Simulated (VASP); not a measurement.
# HfTi (P-6m2) in VASP: single point with r2SCAN

Aim: the single point of HfTi with r2SCAN.

Program: VASP 6.6.1. These are calculated values, not measurements. Logs are shortened: lines on timing, memory, paths and dates and some standing lists are left out, and cuts for length are marked.

### 1 The cell of the first run

Symmetry: P-6m2, No. 187, hexagonal system. Conventional cell: a = 3.086 Å, b = 3.086 Å, c = 4.829 Å, α = 90.00°, β = 90.00°, γ = 120.00°. Hf (site symmetry -6m2) has 6 Ti at 3.00 Å and 6 Hf at 3.09 Å within 4.0 Å. Ti (site symmetry -6m2) has 6 Hf at 3.00 Å and 6 Ti at 3.09 Å within 4.0 Å.

### 2 Single point, r2SCAN

POSCAR

```
HfTi
1.0
    3.0861482988      0.0000000000      0.0000000000
   -1.5430741494      2.6726828266      0.0000000000
    0.0000000000      0.0000000000      4.8292593400
Hf Ti
1 1
Direct
    0.6666666667      0.3333333333      0.5000000000
    0.3333333333      0.6666666667      0.0000000000
```

INCAR.step1

```
ALGO     = Normal         # electronic algorithm
EDIFF    = 1E-4           # SCF threshold, eV
ENCUT    = 520            # plane-wave cutoff, eV
GGA      = PE             # functional
ISMEAR   = 0              # smearing method
LASPH    = T              # aspherical terms in the spheres
LCHARG   = F              # write CHGCAR
LREAL    = F              # projectors in reciprocal space
LWAVE    = T              # write WAVECAR
NBANDS   = 18             # bands
NELM     = 60             # most SCF steps
PREC     = Accurate       # precision mode
SIGMA    = 0.15           # smearing width, eV
```

INCAR.step2

```
ALGO     = Normal         # electronic algorithm
EDIFF    = 1E-6           # SCF threshold, eV
ENCUT    = 520            # plane-wave cutoff, eV
ISIF     = 2              # what is computed and relaxed
ISMEAR   = 0              # smearing method
ISTART   = 1            
LASPH    = T              # aspherical terms in the spheres
LCHARG   = F              # write CHGCAR
LMIXTAU  = T            
LREAL    = F              # projectors in reciprocal space
LWAVE    = F              # write WAVECAR
METAGGA  = R2SCAN         # meta-GGA
NBANDS   = 18             # bands
NELM     = 60             # most SCF steps
PREC     = Accurate       # precision mode
SIGMA    = 0.15           # smearing width, eV
```

KPOINTS

```
k-points
0
Gamma
  18 18 10
```

Potentials or basis: VASP PAW PBE potentials, release 64 (Hf_pv, Ti_sv).

Command:

```sh
$ cat potpaw_PBE.64/Hf_pv/POTCAR potpaw_PBE.64/Ti_sv/POTCAR > POTCAR
$ cp INCAR.step1 INCAR
$ mpirun -np 1 vasp_std > vasp.out
$ cp INCAR.step2 INCAR
$ mpirun -np 1 vasp_std > vasp.out
```

OUTCAR:

```text
EDIFF = 1E-6
   ENCUT = 520
   ISIF = 2
   ISMEAR = 0
   ISTART = 1
   LASPH = T
   LREAL = F
   METAGGA = R2SCAN
   NELM = 60
   PREC = Accurate

 ion  position               nearest neighbor table
   1  0.667  0.333  0.500-   2 3.00   2 3.00   2 3.00   2 3.00   2 3.00   2 3.00
   2  0.333  0.667  0.000-   1 3.00   1 3.00   1 3.00   1 3.00   1 3.00   1 3.00

  LATTYP: Found a hexagonal cell.
 ALAT       =     3.0861482988
 C/A-ratio  =     1.5648176537

  Lattice vectors:

 A1 = (   3.0861482988,   0.0000000000,   0.0000000000)
 A2 = (  -1.5430741494,   2.6726828266,   0.0000000000)
 A3 = (   0.0000000000,   0.0000000000,   4.8292593400)

Analysis of symmetry for initial positions (statically):
=====================================================================
 Subroutine PRICEL returns:
 Original cell was already a primitive cell.

 Routine SETGRP: Setting up the symmetry group for a
 hexagonal supercell.

 Subroutine GETGRP returns: Found 12 space group operations
 (whereof 12 operations were pure point group operations)
 out of a pool of 24 trial point group operations.

The static configuration has the point symmetry D_3h.

Analysis of symmetry for dynamics (positions and initial velocities):
=====================================================================
 Subroutine PRICEL returns:
 Original cell was already a primitive cell.

 Routine SETGRP: Setting up the symmetry group for a
 hexagonal supercell.

 Subroutine GETGRP returns: Found 12 space group operations
 (whereof 12 operations were pure point group operations)
 out of a pool of 24 trial point group operations.

The dynamic configuration has the point symmetry D_3h.

 Subroutine INISYM returns: Found 12 space group operations
 (whereof 12 operations are pure point group operations),
 and found     1 'primitive' translations

----------------------------------------------------------------------------------------

                                     Primitive cell

  volume of cell :      39.8332

  direct lattice vectors                    reciprocal lattice vectors
     3.086148299  0.000000000  0.000000000     0.324028499  0.187077941  0.000000000
    -1.543074149  2.672682827  0.000000000     0.000000000  0.374155882  0.000000000
     0.000000000  0.000000000  4.829259340     0.000000000  0.000000000  0.207071091

  length of vectors
     3.086148299  3.086148299  4.829259340     0.374155882  0.374155882  0.207071091

  position of ions in fractional coordinates (direct lattice)
     0.666666667  0.333333333  0.500000000
     0.333333333  0.666666667  0.000000000

  ion indices of the primitive-cell ions
   primitive index   ion index
                 1           1
                 2           2

----------------------------------------------------------------------------------------

 KPOINTS: k-points

Automatic generation of k-mesh.
 Grid dimensions read from file:
 generate k-points for:   18   18   10

 Generating k-lattice:

  Cartesian coordinates                     Fractional coordinates (reciprocal lattice)
     0.018001583  0.010393219  0.000000000     0.055555556  0.000000000  0.000000000
     0.000000000  0.020786438  0.000000000     0.000000000  0.055555556  0.000000000
     0.000000000  0.000000000  0.020707109     0.000000000  0.000000000  0.100000000

  Length of vectors
     0.020786438  0.020786438  0.020707109

  Shift w.r.t. Gamma in fractional coordinates (k-lattice)
     0.000000000  0.000000000  0.000000000

 Subroutine IBZKPT returns following result:
 ===========================================

 Found    222 irreducible k-points:

 Following reciprocal coordinates:
            Coordinates               Weight
  0.000000  0.000000  0.000000      1.000000
  0.055556  0.000000  0.000000      6.000000
  0.111111  0.000000  0.000000      6.000000
  0.166667  0.000000  0.000000      6.000000
  0.222222  0.000000  0.000000      6.000000
  0.277778  0.000000  0.000000      6.000000
[... 16 lines left out ...]
  0.333333  0.111111  0.000000     12.000000
  0.388889  0.111111  0.000000     12.000000
 [... further k-points ...]
   k-points           NKPTS =    222   k-points in BZ     NKDIM =    222   number of bands    NBANDS=     18
   number of dos      NEDOS =    301   number of ions     NIONS =      2
   total plane-waves  NPLWV =  20736
   dimension x,y,z NGX =    24 NGY =   24 NGZ =   36
   dimension x,y,z NGXF=    48 NGYF=   48 NGZF=   72
   ions per type =               1   1
   NGX,Y,Z   is equivalent  to a cutoff of  12.93, 12.93, 12.39 a.u.
   NGXF,Y,Z  is equivalent  to a cutoff of  25.86, 25.86, 24.79 a.u.
 SYSTEM =  unknown system
   PREC   = accura    normal or accurate (medium, high low for compatibility)
   ISTART =      1    job   : 0-new  1-cont  2-samecut
   ICHARG =      0    charge: 1-file 2-atom 10-const
   ISPIN  =      1    spin polarized calculation?
   LNONCOLLINEAR =      F non collinear calculations
   LSORBIT =      F    spin-orbit coupling
   LASPH  =      T    aspherical Exc in radial PAW
   ENCUT  =  520.0 eV  38.22 Ry    6.18 a.u.   5.74  5.74  8.98*2*pi/ulx,y,z
   NELM   =     60;   NELMIN=  2; NELMDL=  0     # of ELM steps
   EDIFF  = 0.1E-05   stopping-criterion for ELM
   LREAL  =      F    real-space projection
   EDIFFG = 0.1E-04   stopping-criterion for IOM
   NSW    =      0    number of steps for IOM
   IBRION =     -1    ionic relax: 0-MD 1-quasi-New 2-CG
   NFREE  =      0    steps in history (QN), initial steepest desc. (CG)
   ISIF   =      2    stress and relaxation
   ISYM   =      2    0-nonsym 1-usesym 2-fastsym
   POTIM  = 0.5000    time-step for ionic-motion
   TEBEG  =    0.0;   TEEND  =   0.0 temperature during run
   PSTRESS=    0.0 pullay stress
   NELECT =      22.0000    total number of electrons
   NUPDOWN=      -1.0000    fix difference up-down
   EMIN   =  10.00;   EMAX   =-10.00  energy-range for DOS
   EFERMI =   0.00;   METHOD = LEGACY
   ISMEAR =     0;   SIGMA  =   0.15  broadening in eV -4-tet -1-fermi 0-gaus
   EFERMI_NEDOS =   21; number of points for ismear=-14 and -15
   IALGO  =     38    algorithm
   IMIX   =      4    mixing-type and parameters
     AMIX     =   0.40;   BMIX     =  1.00
     AMIX_MAG =   1.60;   BMIX_MAG =  1.00
  volume/ion in A,a.u.               =      19.92       134.40
  Fermi-wavevector in a.u.,A,eV,Ry     =   1.343180  2.538242 24.546705  1.804132
  Thomas-Fermi vector in A             =   2.471274
   LORBIT       =      0    0 simple, 1 ext, 2 COOP (PROOUT), +10 PAW based schemes
   METAGGA = R2SCAN    functional components
   LHFCALC =     F    Hartree Fock is set to
   AEXX    =    0.0000 exact exchange contribution
   IVDW    =     0    specifies the selected vdW correction
   LEPSILON=     F    determine dielectric tensor
   LRPA    =     F    only Hartree local field effects (RPA)
 non-spin polarized calculation
 Gauss-broadening in eV      SIGMA  =   0.15
  energy-cutoff  :      520.00
  volume of cell :       39.83
 maximum number of plane-waves:      1086
 NGX is ok and might be reduce to    24
   NGX = 11   NGY = 11   NGZ = 17

 number of electron      22.0000000 magnetization

 Free energy of the ion-electron system (eV)
  ---------------------------------------------------
  ext. energy  EPLUGINS =         0.00000000
  ---------------------------------------------------
  free energy    TOTEN  =       -58.00914909 eV

  energy without entropy =      -57.99224823  energy(sigma->0) =      -58.00069866

 E-fermi :   6.3415     XC(G=0): -12.2446

 val. band max:        6.3402044350   @ k =   0.1111   0.0000   0.5000
 cond. band min:       6.3446255597   @ k =   0.3889   0.2222   0.3000
 fundamental gap:      0.0044211248
 Fermi energy:         6.3415077805

 k-point     1 :       0.0000    0.0000    0.0000
  band No.  band energies     occupation
      1     -53.0078      2.00000
      2     -28.3137      2.00000
      3     -28.0172      2.00000
      4     -28.0172      2.00000
      5     -25.2036      2.00000
      6     -24.7488      2.00000
[... 10 lines left out ...]
     17       8.3851      0.00000
     18      11.5868      0.00000

 k-point     2 :       0.0556    0.0000    0.0000
  band No.  band energies     occupation
      1     -53.0066      2.00000
      2     -28.3111      2.00000
      3     -28.0264      2.00000
      4     -28.0194      2.00000
      5     -25.2015      2.00000
      6     -24.7749      2.00000
[... 10 lines left out ...]
     17       8.4788      0.00000
     18      11.5979      0.00000

 k-point     3 :       0.1111    0.0000    0.0000
  band No.  band energies     occupation
      1     -53.0031      2.00000
      2     -28.3037      2.00000
      3     -28.0528      2.00000
      4     -28.0257      2.00000
      5     -25.1954      2.00000
      6     -24.8493      2.00000
[... 10 lines left out ...]
     17       8.7591      0.00000
     18      11.6266      0.00000

 k-point     4 :       0.1667    0.0000    0.0000
  band No.  band energies     occupation
      1     -52.9976      2.00000
      2     -28.2923      2.00000
      3     -28.0932      2.00000
      4     -28.0353      2.00000
      5     -25.1860      2.00000
      6     -24.9615      2.00000
[... 10 lines left out ...]
     17       9.2226      0.00000
     18      11.6621      0.00000

 k-point     5 :       0.2222    0.0000    0.0000
  band No.  band energies     occupation
      1     -52.9910      2.00000
      2     -28.2784      2.00000
      3     -28.1424      2.00000
      4     -28.0471      2.00000
      5     -25.1744      2.00000
      6     -25.0965      2.00000
[... 10 lines left out ...]
     17       9.8578      0.00000
     18      11.6945      0.00000

 k-point     6 :       0.2778    0.0000    0.0000
  band No.  band energies     occupation
      1     -52.9839      2.00000
      2     -28.2636      2.00000
      3     -28.1945      2.00000
      4     -28.0596      2.00000
      5     -25.2371      2.00000
      6     -25.1619      2.00000
[... 307 lines left out ...]
 k-point    21 :       0.2222    0.1111    0.0000
  band No.  band energies     occupation
      1     -52.9817      2.00000
      2     -28.2591      2.00000
      3     -28.1999      2.00000
      4     -28.0742      2.00000
      5     -25.2510      2.00000
      6     -25.1580      2.00000
[... 10 lines left out ...]
     17      11.0672      0.00000
     18      11.4911      0.00000

 k-point    22 :       0.2778    0.1111    0.0000
  band No.  band energies     occupation
      1     -52.9754      2.00000
      2     -28.2461      2.00000
      3     -28.2420      2.00000
      4     -28.0890      2.00000
      5     -25.3623      2.00000
      6     -25.1468      2.00000
[... 10 lines left out ...]
     17      11.4485      0.00000
     18      11.8976      0.00000

 k-point    23 :       0.3333    0.1111    0.0000
  band No.  band energies     occupation
      1     -52.9703      2.00000
      2     -28.2761      2.00000
      3     -28.2355      2.00000
      4     -28.1011      2.00000
      5     -25.4515      2.00000
      6     -25.1376      2.00000
[... 10 lines left out ...]
     17      11.4151      0.00000
     18      12.5698      0.00000

 k-point    24 :       0.3889    0.1111    0.0000
  band No.  band energies     occupation
      1     -52.9670      2.00000
      2     -28.2983      2.00000
      3     -28.2285      2.00000
      4     -28.1090      2.00000
      5     -25.5091      2.00000
      6     -25.1315      2.00000
[... 10 lines left out ...]
     17      11.3938      0.00000
     18      12.9467      0.00000

 [... further k-points ...]

------------------------ aborting loop because EDIFF is reached ----------------------------------------

  FORCE on cell =-STRESS in cart. coord.  units (eV):
  Direction    XX          YY          ZZ          XY          YZ          ZX
  --------------------------------------------------------------------------------------
  -------------------------------------------------------------------------------------
  Total        0.0571019      0.0571019     -0.0631437      0.0000000      0.0000000     -0.0000000
  in kB        2.2967661      2.2967661     -2.5397775      0.0000000      0.0000000     -0.0000000
  external PRESSURE =       0.6845849 kB  Pullay stress =       0.0000000 kB

 VOLUME and BASIS-vectors are now :
 -----------------------------------------------------------------------------
  energy-cutoff  :      520.00
  volume of cell :       39.83
      direct lattice vectors                 reciprocal lattice vectors
     3.086148299  0.000000000  0.000000000     0.324028499  0.187077941  0.000000000
    -1.543074149  2.672682827  0.000000000     0.000000000  0.374155882  0.000000000
     0.000000000  0.000000000  4.829259340     0.000000000  0.000000000  0.207071091

 POSITION                                       TOTAL-FORCE (eV/Angst)
 -----------------------------------------------------------------------------------
      1.54307      0.89089      2.41463         0.000000     -0.000000      0.000000
     -0.00000      1.78179      0.00000        -0.000000      0.000000      0.000000
 -----------------------------------------------------------------------------------
    total drift:                               -0.000000      0.000000     -0.000000

  FREE ENERGIE OF THE ION-ELECTRON SYSTEM (eV)
  ---------------------------------------------------
  free  energy   TOTEN  =       -58.0091490874 eV

  energy  without entropy=      -57.9922482326  energy(sigma->0) =      -58.00069866
```

Run time: 9.2 min. Hardware: 1 thread of Intel Xeon Platinum 8259CL at 2.50GHz (Skylake/Cascade Lake), shared host; peak memory 0.3 GiB.

What came out:

* Free energy: -58.0091 eV
* Pressure: 0.1 GPa
* Band gap on the k mesh: zero (bands 11 and 12 overlap by 1.32 eV)

Caveat: the PAW data sets were made with another functional, which shifts forces and pressure a little; spin-orbit coupling is left out, which moves the levels of the heavy elements.
